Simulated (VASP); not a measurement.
# FeCO3 (R-3c) in VASP: single point with PBEsol

Aim: the single point of FeCO3 with PBEsol.

All numbers are computed with VASP 6.6.1; they aren't measurements. Logs are shortened: lines on timing, memory, paths and dates and some standing lists are left out, and cuts for length are marked.

## (1) The cell of the first run

Symmetry: R-3c, No. 167, trigonal system. Conventional cell: a = 4.679 Å, b = 4.679 Å, c = 14.838 Å, α = 90.00°, β = 90.00°, γ = 120.00°. Within 2.8 Å of Fe (site symmetry -3) lie 6 O at 2.11 Å. Within 1.7 Å of C (site symmetry 32) lie 3 O at 1.29 Å. Within 1.7 Å of O (site symmetry 2) lie 1 C at 1.29 Å.

## (2) Single point, PBEsol, collinear spin, ferromagnetic start

Input file INCAR:

```
SYSTEM = FeCO3
PREC = Accurate
ENCUT = 700
EDIFF = 1E-6
ISMEAR = 0
SIGMA = 0.1
LREAL = .FALSE.
LASPH = .TRUE.
NELM = 200
ALGO = Normal
ISIF = 2
LWAVE = .FALSE.
LCHARG = .TRUE.
ISPIN = 2
MAGMOM = 3.6 3.6 0 0 0 0 0 0 0 0
LORBIT = 11
LMAXMIX = 4
GGA = PS
LELF = .TRUE.
LVHAR = .TRUE.
NBANDS = 53
GGA_COMPAT = .FALSE.
```

Input file KPOINTS:

```
Automatic mesh
0
G
  6 6 6
  0 0 0
```

Input file POSCAR:

```
FeCO3
1.0
    2.3393199818      1.3506070212      4.9458396532
   -2.3393199818      1.3506070212      4.9458396532
    0.0000000000     -2.7012140425      4.9458396532
Fe C O
2 2 6
Direct
    0.0000000000      0.0000000000      0.0000000000
    0.5000000000      0.5000000000      0.5000000000
    0.2500000000      0.2500000000      0.2500000000
    0.7500000000      0.7500000000      0.7500000000
    0.5260766677      0.9739233323      0.2500000000
    0.2500000000      0.5260766677      0.9739233323
    0.9739233323      0.2500000000      0.5260766677
    0.4739233323      0.0260766677      0.7500000000
    0.7500000000      0.4739233323      0.0260766677
    0.0260766677      0.7500000000      0.4739233323
```

Potentials or basis: VASP PAW PBE potentials, release 64 (Fe_sv, C, O).

Started as:

```bash
$ cat potpaw_PBE.64/Fe_sv/POTCAR potpaw_PBE.64/C/POTCAR potpaw_PBE.64/O/POTCAR > POTCAR
$ mpirun -np 1 vasp_std > vasp.out
```

OUTCAR:

```text
SYSTEM = FeCO3
   PREC = Accurate
   ENCUT = 700
   EDIFF = 1E-6
   ISMEAR = 0
   LREAL = .FALSE.
   LASPH = .TRUE.
   NELM = 200
   ISIF = 2
   ISPIN = 2
   LORBIT = 11
   GGA = PS

 ion  position               nearest neighbor table
   1  0.000  0.000  0.000-   9 2.11   6 2.11   8 2.11   5 2.11  10 2.11   7 2.11
   2  0.500  0.500  0.500-  10 2.11   7 2.11   8 2.11   5 2.11   9 2.11   6 2.11
   3  0.250  0.250  0.250-   5 1.29   6 1.29   7 1.29
   4  0.750  0.750  0.750-   8 1.29   9 1.29  10 1.29
   5  0.526  0.974  0.250-   3 1.29   2 2.11   1 2.11
   6  0.250  0.526  0.974-   3 1.29   1 2.11   2 2.11
   7  0.974  0.250  0.526-   3 1.29   2 2.11   1 2.11
   8  0.474  0.026  0.750-   4 1.29   2 2.11   1 2.11
   9  0.750  0.474  0.026-   4 1.29   1 2.11   2 2.11
  10  0.026  0.750  0.474-   4 1.29   2 2.11   1 2.11

  LATTYP: Found a trigonal (rhomboedric) cell.
 ALAT       =     5.6354136652
 COS(alpha) =     0.6553663695

  Lattice vectors:

 A1 = (   2.3393199818,   1.3506070212,   4.9458396532)
 A2 = (  -2.3393199818,   1.3506070212,   4.9458396532)
 A3 = (   0.0000000000,  -2.7012140425,   4.9458396532)

Analysis of symmetry for initial positions (statically):
=====================================================================
 Subroutine PRICEL returns:
 Original cell was already a primitive cell.

 Routine SETGRP: Setting up the symmetry group for a
 trigonal (rhombohedral) supercell.

 Subroutine GETGRP returns: Found 12 space group operations
 (whereof  6 operations were pure point group operations)
 out of a pool of 12 trial point group operations.

The static configuration has the point symmetry S_6 .
 The point group associated with its full space group is D_3d.

Analysis of symmetry for dynamics (positions and initial velocities):
=====================================================================
 Subroutine PRICEL returns:
 Original cell was already a primitive cell.

 Routine SETGRP: Setting up the symmetry group for a
 trigonal (rhombohedral) supercell.

 Subroutine GETGRP returns: Found 12 space group operations
 (whereof  6 operations were pure point group operations)
 out of a pool of 12 trial point group operations.

The dynamic configuration has the point symmetry S_6 .
 The point group associated with its full space group is D_3d.

Analysis of structural, dynamic, and magnetic symmetry:
=====================================================================
 Subroutine PRICEL returns:
 Original cell was already a primitive cell.

 Routine SETGRP: Setting up the symmetry group for a
 trigonal (rhombohedral) supercell.

 Subroutine GETGRP returns: Found 12 space group operations
 (whereof  6 operations were pure point group operations)
 out of a pool of 12 trial point group operations.

The overall configuration has the point symmetry S_6 .
 The point group associated with its full space group is D_3d.

 Subroutine INISYM returns: Found 12 space group operations
 (whereof  6 operations are pure point group operations),
 and found     1 'primitive' translations

----------------------------------------------------------------------------------------

                                     Primitive cell

  volume of cell :      93.7583

  direct lattice vectors                    reciprocal lattice vectors
     2.339319982  1.350607021  4.945839653     0.213737327  0.123401303  0.067396713
    -2.339319982  1.350607021  4.945839653    -0.213737327  0.123401303  0.067396713
     0.000000000 -2.701214043  4.945839653     0.000000000 -0.246802607  0.067396713

  length of vectors
     5.635413665  5.635413665  5.635413665     0.255839488  0.255839488  0.255839488

  position of ions in fractional coordinates (direct lattice)
     0.000000000  0.000000000  0.000000000
     0.500000000  0.500000000  0.500000000
     0.250000000  0.250000000  0.250000000
     0.750000000  0.750000000  0.750000000
     0.526076668  0.973923332  0.250000000
     0.250000000  0.526076668  0.973923332
     0.973923332  0.250000000  0.526076668
     0.473923332  0.026076668  0.750000000
     0.750000000  0.473923332  0.026076668
     0.026076668  0.750000000  0.473923332

  ion indices of the primitive-cell ions
   primitive index   ion index
                 1           1
                 2           2
                 3           3
                 4           4
                 5           5
                 6           6
                 7           7
                 8           8
                 9           9
                10          10

----------------------------------------------------------------------------------------

 KPOINTS: Automatic mesh

Automatic generation of k-mesh.
 Grid dimensions read from file:
 generate k-points for:    6    6    6

 Generating k-lattice:

  Cartesian coordinates                     Fractional coordinates (reciprocal lattice)
     0.035622888  0.020566884  0.011232785     0.166666667  0.000000000  0.000000000
    -0.035622888  0.020566884  0.011232785     0.000000000  0.166666667  0.000000000
     0.000000000 -0.041133768  0.011232785     0.000000000  0.000000000  0.166666667

  Length of vectors
     0.042639915  0.042639915  0.042639915

  Shift w.r.t. Gamma in fractional coordinates (k-lattice)
     0.000000000  0.000000000  0.000000000

 Subroutine IBZKPT returns following result:
 ===========================================

 Found     32 irreducible k-points:

 Following reciprocal coordinates:
            Coordinates               Weight
  0.000000  0.000000  0.000000      1.000000
  0.166667 -0.000000 -0.000000      6.000000
  0.333333  0.000000 -0.000000      6.000000
  0.500000 -0.000000 -0.000000      3.000000
  0.166667  0.166667  0.000000      6.000000
  0.333333  0.166667 -0.000000     12.000000
[... 16 lines left out ...]
  0.500000  0.500000  0.166667      6.000000
 -0.333333  0.500000  0.166667     12.000000
 [... further k-points ...]
   k-points           NKPTS =     32   k-points in BZ     NKDIM =     32   number of bands    NBANDS=     53
   number of dos      NEDOS =    301   number of ions     NIONS =     10
   total plane-waves  NPLWV = 125000
   dimension x,y,z NGX =    50 NGY =   50 NGZ =   50
   dimension x,y,z NGXF=   100 NGYF=  100 NGZF=  100
   ions per type =               2   2   6
   NGX,Y,Z   is equivalent  to a cutoff of  14.75, 14.75, 14.75 a.u.
   NGXF,Y,Z  is equivalent  to a cutoff of  29.50, 29.50, 29.50 a.u.
 SYSTEM =  FeCO3
   PREC   = accura    normal or accurate (medium, high low for compatibility)
   ISTART =      0    job   : 0-new  1-cont  2-samecut
   ICHARG =      2    charge: 1-file 2-atom 10-const
   ISPIN  =      2    spin polarized calculation?
   LNONCOLLINEAR =      F non collinear calculations
   LSORBIT =      F    spin-orbit coupling
   LASPH  =      T    aspherical Exc in radial PAW
   ENCUT  =  700.0 eV  51.45 Ry    7.17 a.u.  12.16 12.16 12.16*2*pi/ulx,y,z
   NELM   =    200;   NELMIN=  2; NELMDL= -5     # of ELM steps
   EDIFF  = 0.1E-05   stopping-criterion for ELM
   LREAL  =      F    real-space projection
   EDIFFG = 0.1E-04   stopping-criterion for IOM
   NSW    =      0    number of steps for IOM
   IBRION =     -1    ionic relax: 0-MD 1-quasi-New 2-CG
   NFREE  =      0    steps in history (QN), initial steepest desc. (CG)
   ISIF   =      2    stress and relaxation
   ISYM   =      2    0-nonsym 1-usesym 2-fastsym
   POTIM  = 0.5000    time-step for ionic-motion
   TEBEG  =    0.0;   TEEND  =   0.0 temperature during run
   PSTRESS=    0.0 pullay stress
   NELECT =      76.0000    total number of electrons
   NUPDOWN=      -1.0000    fix difference up-down
   EMIN   =  10.00;   EMAX   =-10.00  energy-range for DOS
   EFERMI =   0.00;   METHOD = LEGACY
   ISMEAR =     0;   SIGMA  =   0.10  broadening in eV -4-tet -1-fermi 0-gaus
   EFERMI_NEDOS =   21; number of points for ismear=-14 and -15
   IALGO  =     38    algorithm
   IMIX   =      4    mixing-type and parameters
     AMIX     =   0.40;   BMIX     =  1.00
     AMIX_MAG =   1.60;   BMIX_MAG =  1.00
  volume/ion in A,a.u.               =       9.38        63.27
  Fermi-wavevector in a.u.,A,eV,Ry     =   1.526427  2.884529 31.701297  2.329980
  Thomas-Fermi vector in A             =   2.634462
   LORBIT       =     11    0 simple, 1 ext, 2 COOP (PROOUT), +10 PAW based schemes
   GGA     = PS    functional components
   LHFCALC =     F    Hartree Fock is set to
   AEXX    =    0.0000 exact exchange contribution
   IVDW    =     0    specifies the selected vdW correction
   LEPSILON=     F    determine dielectric tensor
   LRPA    =     F    only Hartree local field effects (RPA)
 spin polarized calculation
 Gauss-broadening in eV      SIGMA  =   0.10
  energy-cutoff  :      700.00
  volume of cell :       93.76
 maximum number of plane-waves:      3958
 NGX is ok and might be reduce to    50
   NGX = 25   NGY = 25   NGZ = 25

 number of electron      75.9999992 magnetization       8.0002010

 Free energy of the ion-electron system (eV)
  ---------------------------------------------------
  ext. energy  EPLUGINS =         0.00000000
  ---------------------------------------------------
  free energy    TOTEN  =       -80.53865403 eV

  energy without entropy =      -80.48816267  energy(sigma->0) =      -80.51340835

 E-fermi :   6.6482     XC(G=0): -11.5384

 val. band max:        6.6440685874   @ k =   0.1667   0.1667   0.1667
 cond. band min:       6.6492152527   @ k =  -0.3333   0.1667   0.0000
 fundamental gap:      0.0051466653
 Fermi energy:         6.6481755185

 spin component 1

 k-point     1 :       0.0000    0.0000    0.0000
  band No.  band energies     occupation
      1     -82.8128      1.00000
      2     -82.8125      1.00000
      3     -49.3697      1.00000
      4     -49.3656      1.00000
      5     -48.8198      1.00000
      6     -48.8198      1.00000
[... 42 lines left out ...]
     49      15.8273      0.00000
     50      15.9153      0.00000
[... 1217 lines left out ...]
     49      14.7792      0.00000
     50      15.5273      0.00000

 [... further k-points ...]

 spin component 2

 k-point     1 :       0.0000    0.0000    0.0000
  band No.  band energies     occupation
      1     -78.7456      1.00000
      2     -78.7453      1.00000
      3     -45.1277      1.00000
      4     -45.1220      1.00000
      5     -44.9782      1.00000
      6     -44.9782      1.00000
[... 42 lines left out ...]
     49      16.2816      0.00000
     50      16.5785      0.00000
[... 1217 lines left out ...]
     49      15.1642      0.00000
     50      15.9400      0.00000

 [... further k-points ...]

 [bands above 50 left out]

------------------------ aborting loop because EDIFF is reached ----------------------------------------

  FORCE on cell =-STRESS in cart. coord.  units (eV):
  Direction    XX          YY          ZZ          XY          YZ          ZX
  --------------------------------------------------------------------------------------
  -------------------------------------------------------------------------------------
  Total        0.4968539      0.4968539     -0.3845021      0.0000000      0.0000000     -0.0000000
  in kB        8.4904235      8.4904235     -6.5705147      0.0000000      0.0000000     -0.0000000
  external PRESSURE =       3.4701107 kB  Pullay stress =       0.0000000 kB

 VOLUME and BASIS-vectors are now :
 -----------------------------------------------------------------------------
  energy-cutoff  :      700.00
  volume of cell :       93.76
      direct lattice vectors                 reciprocal lattice vectors
     2.339319982  1.350607021  4.945839653     0.213737327  0.123401303  0.067396713
    -2.339319982  1.350607021  4.945839653    -0.213737327  0.123401303  0.067396713
     0.000000000 -2.701214043  4.945839653     0.000000000 -0.246802607  0.067396713

 POSITION                                       TOTAL-FORCE (eV/Angst)
 -----------------------------------------------------------------------------------
      0.00000      0.00000      0.00000        -0.000000     -0.000000     -0.000000
      0.00000     -0.00000      7.41876        -0.000000     -0.000000     -0.000000
      0.00000     -0.00000      3.70938        -0.000000     -0.000000     -0.000000
      0.00000     -0.00000     11.12814        -0.000000     -0.000000     -0.000000
     -1.04766      1.35061      8.65522         0.284514     -0.000000     -0.000000
     -0.64583     -1.58260      8.65522        -0.142257      0.246397     -0.000000
      1.69349      0.23199      8.65522        -0.142257     -0.246397     -0.000000
      1.04766     -1.35061      6.18230        -0.284514     -0.000000      0.000000
      0.64583      1.58260      6.18230         0.142257     -0.246397     -0.000000
     -1.69349     -0.23199      6.18230         0.142257      0.246397     -0.000000
 -----------------------------------------------------------------------------------
    total drift:                                0.000000      0.000000     -0.000000

  FREE ENERGIE OF THE ION-ELECTRON SYSTEM (eV)
  ---------------------------------------------------
  free  energy   TOTEN  =       -80.5386540261 eV

  energy  without entropy=      -80.4881626716  energy(sigma->0) =      -80.51340835

 total charge

# of ion       s       p       d       tot
------------------------------------------
    1        2.095   5.996   5.517  13.608
    2        2.095   5.996   5.517  13.608
    3        0.848   1.710   0.000   2.558
    4        0.848   1.710   0.000   2.558
    5        1.555   3.589   0.000   5.144
    6        1.555   3.589   0.000   5.144
    7        1.555   3.589   0.000   5.144
    8        1.555   3.589   0.000   5.144
    9        1.555   3.589   0.000   5.144
   10        1.555   3.589   0.000   5.144
--------------------------------------------------
tot         15.215  36.946  11.034  63.196

 magnetization (x)

# of ion       s       p       d       tot
------------------------------------------
    1        0.010   0.008   3.414   3.432
    2        0.010   0.008   3.414   3.432
    3        0.002   0.018   0.000   0.020
    4        0.002   0.018   0.000   0.020
    5        0.011   0.076   0.000   0.087
    6        0.011   0.076   0.000   0.087
    7        0.011   0.076   0.000   0.087
    8        0.011   0.076   0.000   0.087
    9        0.011   0.076   0.000   0.087
   10        0.011   0.076   0.000   0.087
--------------------------------------------------
tot          0.090   0.512   6.827   7.429
```

It took 7.8 min on 1 thread of Intel Xeon 6975P-C (Granite Rapids), shared host; peak memory 0.65 GiB.

Results:

```
Free energy                                           : -80.5387 eV
Pressure                                              : 0.3 GPa
Largest force                                         : 0.285 eV/Å
Band gap on the k mesh                                : zero (filled and empty bands overlap)
Net moment                                            : 8.00 μB per cell
Site moments                                          : Fe +3.43; C +0.02; O +0.09 μB
Valence electrons inside the program's atomic spheres : Fe 13.61; C 2.56; O 5.14
```

Forces in eV/Å, atoms in the order of the input:
```
Fe   0.000  0.000  0.000
Fe   0.000  0.000  0.000
C    0.000  0.000  0.000
C    0.000  0.000  0.000
O    0.285  0.000  0.000
O   -0.142  0.246  0.000
O   -0.142 -0.246  0.000
O   -0.285  0.000  0.000
O    0.142 -0.246  0.000
O    0.142  0.246  0.000
```

Caveat: the PAW data sets were made with another functional, which shifts forces and pressure a little; semilocal functionals often make such compounds metallic where correlation or magnetic order opens a gap, which also shifts bond lengths; the run started ferromagnetic, and an antiferromagnetic order may lie lower in energy. With open d or f shells a metallic result of PBEsol can be an artefact of self-interaction; +U or a hybrid may open a gap.
